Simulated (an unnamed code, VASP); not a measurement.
# Cross-check of GaN between VASP and the unnamed code

One calculation is typed for both programs; each brings its own data sets. How far apart do they land? The structure shown comes from an earlier run, which isn't shown and may have moved the atoms alone.

Calculated with the unnamed code; plane waves, with VASP 6.6.1 beside it; LDA.

## (1) Set-up

Symmetry: F-43m, No. 216, cubic system. The conventional cell has a = 4.453 Å, b = 4.453 Å, c = 4.453 Å, α = 90.00°, β = 90.00°, γ = 90.00°. Ga has 4 N at 1.93 Å nearest. Nearest to N lie 4 Ga at 1.93 Å. Farther neighbours and most contacts between anions are not listed.

Coordinates:

```
Ga N
1.0
    -2.22662    0.00000    2.22662
     0.00000    2.22662    2.22662
    -2.22662    2.22662    0.00000
Ga N
1 1
Direct
  0.00000 0.00000 0.00000
  0.75000 0.75000 0.75000
```

## (2) the unnamed code: elastic constants, LDA

Unnamed-code runs on norm-conserving files, of PseudoDojo where its log says so.

Elastic constants are differences of stresses under small strains, so they test the stress and the mesh.

Contents of input.yaml:

```yaml
crystal:
  lattice:
    - [-2.2266152226, 0.0, 2.2266152226]
    - [0.0, 2.2266152226, 2.2266152226]
    - [-2.2266152226, 2.2266152226, 0.0]
  atoms:
    - { symbol: Ga, position: [0.0, 0.0, 0.0] }
    - { symbol: "N", position: [0.75, 0.75, 0.75] }
kpoints:
  mp_grid: { grid: [12, 12, 12] }
hamiltonian:
  xc: lda
  pseudopotentials: { kind: nc, accuracy: standard }
scf:
  occupations: { method: fixed }
output:
  forces: true
  stress: true
  eigenvalues: true
basis:
  ecutwfc: 1387.781
elastic:
  mode: relaxed_ion
```

Command:

```console
> dft run input.yaml --threads 4 --pin off --max-ram 16384MiB --backend cpu --events-out ev --progress --plain --runs-dir out
```

Log:

```text
Engine: dft, aarch64-unknown-linux-gnu
Pseudopotentials: kind: nc
Pseudopotential: Ga, nc, valence charge 13, recommended cutoff 1088.45545 eV (normal), Ga.nc.paw (PseudoDojo's, or run here from an input of PseudoDojo's; its table is named by hamiltonian.pseudopotentials.accuracy)
Pseudopotential: N, nc, valence charge 5, recommended cutoff 1142.878222 eV (normal), N.nc.paw (PseudoDojo's, or run here from an input of PseudoDojo's; its table is named by hamiltonian.pseudopotentials.accuracy)
Functional definition: SPW92
  exchange = slater_x
  correlation = pw_c
Crystal: 2 atoms, lattice volume = 22.078 Å³
Basis set: ecut = 1387.781 eV, 2637 PW (Γ)
Bands: 13, of which v1, the nominal top of the filled ones, is band 9 counted from 1 (8 counted from 0)
Symmetry: 24 space group operations
Space group: F-43m (ITA 216), of the structure as read, at distance tolerance 2.8e-5 Å
k-points: 72 of 1728 (time reversal used)
Non-local potential: Ga, projectors of the file, l = 0: 2, l = 1: 2, l = 2: 2
Non-local potential: N, projectors of the file, l = 0: 2, l = 1: 2
Initial density: superposition of atomic densities (chi_scale 0.1, normalization cell, long waves kept (reshape's long-wave potential 0.00 eV rms))
Initial wavefunctions: pseudopotential atomic-orbital guess
Functional: x = slater, c = lda
SCF iter   1: F=—  HF=-2361.877385 eV  |F-HF|=—  |Δ(HF+E_count)|=         —  Δρ=9.21e-2  dr2=2.08e0  ethr=3.10e-3  ⟨swp⟩=5.5  Hψ=4723  notcnv=0  defer=140
preconditioner: auto → none  [insulator: Δε(μ)=2.851 eV  Ē_g=19.296 eV  n_scr=8 (ndim 8)  ℏωp=33.5 eV  f_vac=0.000  ε∞_Penn≈4.0]
SCF iter   2: F=—  HF=-2361.373449 eV  |F-HF|=—  |Δ(HF+E_count)|=   5.04e-1  Δρ=5.37e-2  dr2=3.99e-1  ethr=3.10e-3  ⟨swp⟩=2.7  Hψ=2181  notcnv=0  defer=137
SCF iter   3: F=—  HF=-2361.265739 eV  |F-HF|=—  |Δ(HF+E_count)|=   1.08e-1  Δρ=1.58e-2  dr2=2.98e-2  ethr=2.21e-3  ⟨swp⟩=2.3  Hψ=1366  notcnv=0  defer=142
SCF iter   4: F=—  HF=-2361.257759 eV  |F-HF|=—  |Δ(HF+E_count)|=   7.98e-3  Δρ=2.80e-3  dr2=6.78e-4  ethr=1.66e-4  ⟨swp⟩=2.1  Hψ=1280  notcnv=0  defer=142
SCF iter   5: F=—  HF=-2361.257636 eV  |F-HF|=—  |Δ(HF+E_count)|=   1.23e-4  Δρ=2.65e-4  dr2=4.00e-6  ethr=3.76e-6  ⟨swp⟩=2.1  Hψ=1644  notcnv=0  defer=142
SCF iter   6: F=—  HF=-2361.257642 eV  |F-HF|=—  |Δ(HF+E_count)|=   6.27e-6  Δρ=8.14e-5  dr2=5.73e-7  ethr=2.22e-8  ⟨swp⟩=2.3  Hψ=1535  notcnv=0  defer=9
SCF iter   7: F=—  HF=-2361.257642 eV  |F-HF|=—  |Δ(HF+E_count)|=   3.32e-8  Δρ=1.92e-5  dr2=3.09e-8  ethr=3.19e-9  ⟨swp⟩=2.1  Hψ=1390  notcnv=0
SCF iter   8: F=—  HF=-2361.257642 eV  |F-HF|=—  |Δ(HF+E_count)|=   9.81e-9  Δρ=1.08e-6  dr2=7.39e-11  ethr=1.71e-10  ⟨swp⟩=2.7  Hψ=1456  notcnv=0
SCF iter   9: F=—  HF=-2361.257642 eV  |F-HF|=—  |Δ(HF+E_count)|=  2.18e-11  Δρ=9.18e-8  dr2=4.76e-13  ethr=4.10e-13 (applied; sched 1.00e-12)  ⟨swp⟩=2.1  Hψ=1578  notcnv=0
SCF iter  10: F=-2361.257642 eV  HF=-2361.257642 eV  |F-HF|=4.55e-13  |Δ(HF+E_count)|=    0.00e0  Δρ=4.12e-9  dr2=1.70e-15  ethr=1.00e-12  ⟨swp⟩=6.8  Hψ=4782  notcnv=0
SCF 1 converged in 10 iterations: F = -2361.257642 eV  dr2 = 1.70e-15
Crystal: 2 atoms, lattice volume = 21.990 Å³
Symmetry: 8 space group operations
k-points: 163 of 1728 (time reversal used)
Initial density: handed on by an earlier stage of this run
Initial wavefunctions: those handed on with the density
iter 1 solved again at ethr=1.04e-6 eV; its pass at ethr=3.10e-3 eV (dr2=1.88e-4 eV) is discarded
SCF iter   1: F=—  HF=-2361.257376 eV  |F-HF|=—  |Δ(HF+E_count)|=         —  Δρ=9.46e-4  dr2=1.97e-4  ethr=1.04e-6  ⟨swp⟩=2.5  Hψ=14049  notcnv=0  defer=257
preconditioner: auto → none  [insulator: Δε(μ)=2.030 eV  Ē_g=19.027 eV  n_scr=8 (ndim 8)  ℏωp=33.6 eV  f_vac=0.000  ε∞_Penn≈4.1]
SCF iter   2: F=—  HF=-2361.257333 eV  |F-HF|=—  |Δ(HF+E_count)|=   4.34e-5  Δρ=4.73e-4  dr2=3.90e-5  ethr=1.04e-6  ⟨swp⟩=2.0  Hψ=2969  notcnv=0  defer=187
SCF iter   3: F=—  HF=-2361.257322 eV  |F-HF|=—  |Δ(HF+E_count)|=   1.08e-5  Δρ=1.31e-4  dr2=2.00e-6  ethr=2.16e-7  ⟨swp⟩=2.1  Hψ=2640  notcnv=0  defer=6
SCF iter   4: F=—  HF=-2361.257321 eV  |F-HF|=—  |Δ(HF+E_count)|=   1.33e-6  Δρ=1.64e-5  dr2=1.91e-8  ethr=1.11e-8  ⟨swp⟩=2.6  Hψ=3522  notcnv=0  defer=1
SCF iter   5: F=—  HF=-2361.257321 eV  |F-HF|=—  |Δ(HF+E_count)|=   3.69e-9  Δρ=8.41e-6  dr2=6.78e-9  ethr=1.06e-10  ⟨swp⟩=2.3  Hψ=3377  notcnv=0  defer=1
SCF iter   6: F=—  HF=-2361.257321 eV  |F-HF|=—  |Δ(HF+E_count)|=   3.19e-9  Δρ=1.53e-6  dr2=1.86e-10  ethr=3.77e-11  ⟨swp⟩=2.5  Hψ=3665  notcnv=0  defer=1
SCF iter   7: F=—  HF=-2361.257321 eV  |F-HF|=—  |Δ(HF+E_count)|=  9.28e-11  Δρ=8.60e-8  dr2=8.41e-13  ethr=1.03e-12  ⟨swp⟩=2.4  Hψ=3321  notcnv=0  defer=1
SCF iter   8: F=-2361.257321 eV  HF=-2361.257321 eV  |F-HF|=9.09e-13  |Δ(HF+E_count)|=    0.00e0  Δρ=7.92e-9  dr2=4.52e-15  ethr=1.00e-12  ⟨swp⟩=5.0  Hψ=8474  notcnv=0
SCF 2 converged in 8 iterations: F = -2361.257321 eV  dr2 = 4.52e-15
[...]
SCF iter   8: F=-2361.257597 eV  HF=-2361.257597 eV  |F-HF|=4.55e-13  |Δ(HF+E_count)|=  1.36e-12  Δρ=7.58e-9  dr2=4.27e-15  ethr=1.00e-12  ⟨swp⟩=4.0  Hψ=12322  notcnv=0
SCF 14 converged in 8 iterations: F = -2361.257597 eV  dr2 = 4.27e-15
relax step   2: F+E_penalty+E_count = -2361.25759739 eV  Δ(F+E_penalty+E_count) = -1.245e-5 eV  max|allowed force component| = 5.262e-9 eV/Å  Δτ_max = 0.0007 Å  (8 SCF iters, accepted)
[...]
relax step   1: F+E_penalty+E_count = -2361.25741449 eV  Δ(F+E_penalty+E_count) = +0.000e0 eV  max|allowed force component| = 3.619e-2 eV/Å  Δτ_max = 0.0000 Å  (10 SCF iters, accepted)
[...]
relax step   2: F+E_penalty+E_count = -2361.25746428 eV  Δ(F+E_penalty+E_count) = -4.979e-5 eV  max|allowed force component| = 1.751e-6 eV/Å  Δτ_max = 0.0014 Å  (8 SCF iters, accepted)
iter 1 solved again at ethr=1.00e-12 eV; its pass at ethr=3.10e-3 eV (dr2=1.03e-14 eV) is discarded
SCF iter   1: F=—  HF=-2361.257464 eV  |F-HF|=—  |Δ(HF+E_count)|=         —  Δρ=8.71e-9  dr2=4.57e-15  ethr=1.00e-12  ⟨swp⟩=2.1  Hψ=20585  notcnv=0  defer=4
SCF iter   2: F=-2361.257464 eV  HF=-2361.257464 eV  |F-HF|=4.55e-13  |Δ(HF+E_count)|=  1.36e-12  Δρ=3.48e-9  dr2=5.49e-16  ethr=1.00e-12  ⟨swp⟩=5.0  Hψ=14370  notcnv=0
SCF 18 converged in 2 iterations: F = -2361.257464 eV  dr2 = 5.49e-16
SCF converged after 10 iterations
Free energy (F): -2361.257642 eV
Harris-Foulkes:  -2361.257642 eV  (|F-HF|=4.55e-13)
Internal energy: -2361.257642 eV  (E = F + TS)
E sigma→0 (E₀):  -2361.257642 eV
Fermi energy:    10.812681 eV
--- Per-component energies (eV) ---
  E_band       = 12.726167
  E_kinetic    = 1904.883312
  E_local      = -1527.719068  (includes V_loc(G=0)·N_el)
  E_nonlocal   = -1070.177984
  E_hartree    = 582.928709
  E_xc         = -644.570088
  E_vxc        = -460.117511  (∫ρ·V_xc dr)
  E_ewald      = -1606.602522
  E_smearing   = -0.000000  (= −TS)
  E_closure    = 0.000000  (closes the sum)
  Σ components = -2361.257642   (vs F -2361.257642, Δ=0.00e0)
--- Forces (eV/Å), atoms counted from 1 ---
  atom   1  Ga     0.00000000     0.00000000     0.00000000
  atom   2  N     -0.00000000     0.00000000    -0.00000000
  max |Σ_I F_I| component: 1.48e-16 eV/Å
--- Stress (GPa, compression-positive) ---
        0.001243      -0.000000       0.000000
        0.000000       0.001243       0.000000
        0.000000       0.000000       0.001243
  P = ⅓ Tr σ = 0.0012 GPa (0.012 kbar)
--- Band table (eV; the first three rows and the last of 72) ---
  k-point 0: bands = [... 5 lower, -2.5272, 10.8127, 10.8127, 10.8127, 12.8211, 21.1975, 21.1975, 21.1975]
  k-point 1: bands = [... 5 lower, -2.5283, 10.0094, 10.7330, 10.7330, 13.4383, 20.8265, 21.3202, 21.3202]
  k-point 2: bands = [... 5 lower, -2.5289, 8.5262, 10.5255, 10.5255, 14.3625, 20.1405, 21.5672, 21.5672]
  k-point 71: bands = [... 5 lower, -0.2853, 4.9010, 6.9188, 6.9548, 17.0278, 19.4117, 21.2827, 21.9045]
--- Elastic constants: 2 strain directions × 4 members + reference (group order 24) ---
  dense FFT box of the reference and of every strained cell: 40×40×40
  strains applied: 11, 23; error gains: componentwise 1.00 (the most a stress slope's error grows in a printed constant), spectral 1.73 (1 for all six strains in a standard setting)
  C = ∂σ_k/∂η_j (tension-positive GPa; Voigt order 11 22 33 23 13 12):
       289.779    159.098    159.098     -0.000      0.000      0.000
       159.098    289.779    159.098     -0.000      0.000      0.000
       159.098    159.098    289.779     -0.000      0.000     -0.000
         0.000     -0.000     -0.000    160.711      0.000      0.000
         0.000      0.000      0.000     -0.000    160.711     -0.000
         0.000     -0.000      0.000      0.000     -0.000    160.711
  reference stress σ⁰ (GPa):     -0.001     -0.001     -0.001     -0.000     -0.000      0.000
  C* (energy form; C + prestress term) asymmetry max|C*_kj − C*_jk| = 5.684e-14 GPa — a small one proves nothing (zero by symmetry where the batch's group is 432, −43m or m−3m); a large one is finite-difference/SCF noise where every solve meets its electron count
  moduli (Voigt/Reuss/Hill, GPa): K = 202.66/202.66/202.66   G = 122.56/101.47/112.02   E = 283.77   ν = 0.267
  mechanically stable: yes (min eigenvalue of sym C = 130.68 GPa)
  strain η (Voigt 11):  stress-route row diagonal C_11 = 289.78 GPa, energy-path curvature d²(F+E_count+ΔE)/dδ²/Ω₀ = 289.78 GPa
    cells at ±δ against ±2δ: C31 159.10 and 159.11 GPa, apart by 0.00 % of the column's largest entry
         δ    σ_11 (GPa)             F (eV)   n_scf  n_hpsi   n_pw
    -4.000e-3      -1.1642       -2361.2573210       8   43377   2637   relax 0 steps, max|allowed force component| 1.73e-17 eV/Å
    -2.000e-3      -0.5818       -2361.2575617       2   27099   2637   relax 0 steps, max|allowed force component| 0.00e0 eV/Å
     2.000e-3       0.5773       -2361.2575620       2   27318   2653   relax 0 steps, max|allowed force component| 1.04e-17 eV/Å
     4.000e-3       1.1540       -2361.2573232       5   32298   2657   relax 0 steps, max|allowed force component| 6.94e-18 eV/Å
  strain η (Voigt 23):  stress-route row diagonal C_44 = 160.71 GPa, energy-path curvature d²(F+E_count+ΔE)/dδ²/Ω₀ = 160.71 GPa
    cells at ±δ against ±2δ: C44 160.71 and 160.71 GPa, apart by 0.00 % of the column's largest entry
         δ    σ_23 (GPa)             F (eV)   n_scf  n_hpsi   n_pw
    -4.000e-3      -0.6428       -2361.2574643       2   37384   2646   relax 3 steps, max|allowed force component| 7.61e-7 eV/Å
    -2.000e-3      -0.3214       -2361.2575974       2   37282   2644   relax 2 steps, max|allowed force component| 6.80e-7 eV/Å
     2.000e-3       0.3214       -2361.2575974       2   37280   2644   relax 2 steps, max|allowed force component| 5.26e-9 eV/Å
     4.000e-3       0.6428       -2361.2574643       2   37293   2646   relax 2 steps, max|allowed force component| 1.75e-6 eV/Å
```

The job ended after 89 s (4 threads of Arm Neoverse V2, shared host; peak memory 0.68 GiB).

The column dr2 measures how far the density is from self-consistency, as an energy; F and HF (Harris–Foulkes) agree once it is small.

[end of part 1 of 2]

[Lines on the potential files, build, host, timing and source positions are cut from VASP's logs without a mark.]

[Logs are printed without paths, hosts, clocks, repeated set-up lines and the standing remarks that a program may print on its own settings, such as how far it seeks lower states.]

[Hosts, paths, dates, database ids (printed as entryN), source tags and the programs' standing remarks are cut or masked in the printed files.]

[VASP runs that did not converge can be left out without a line of their own.]
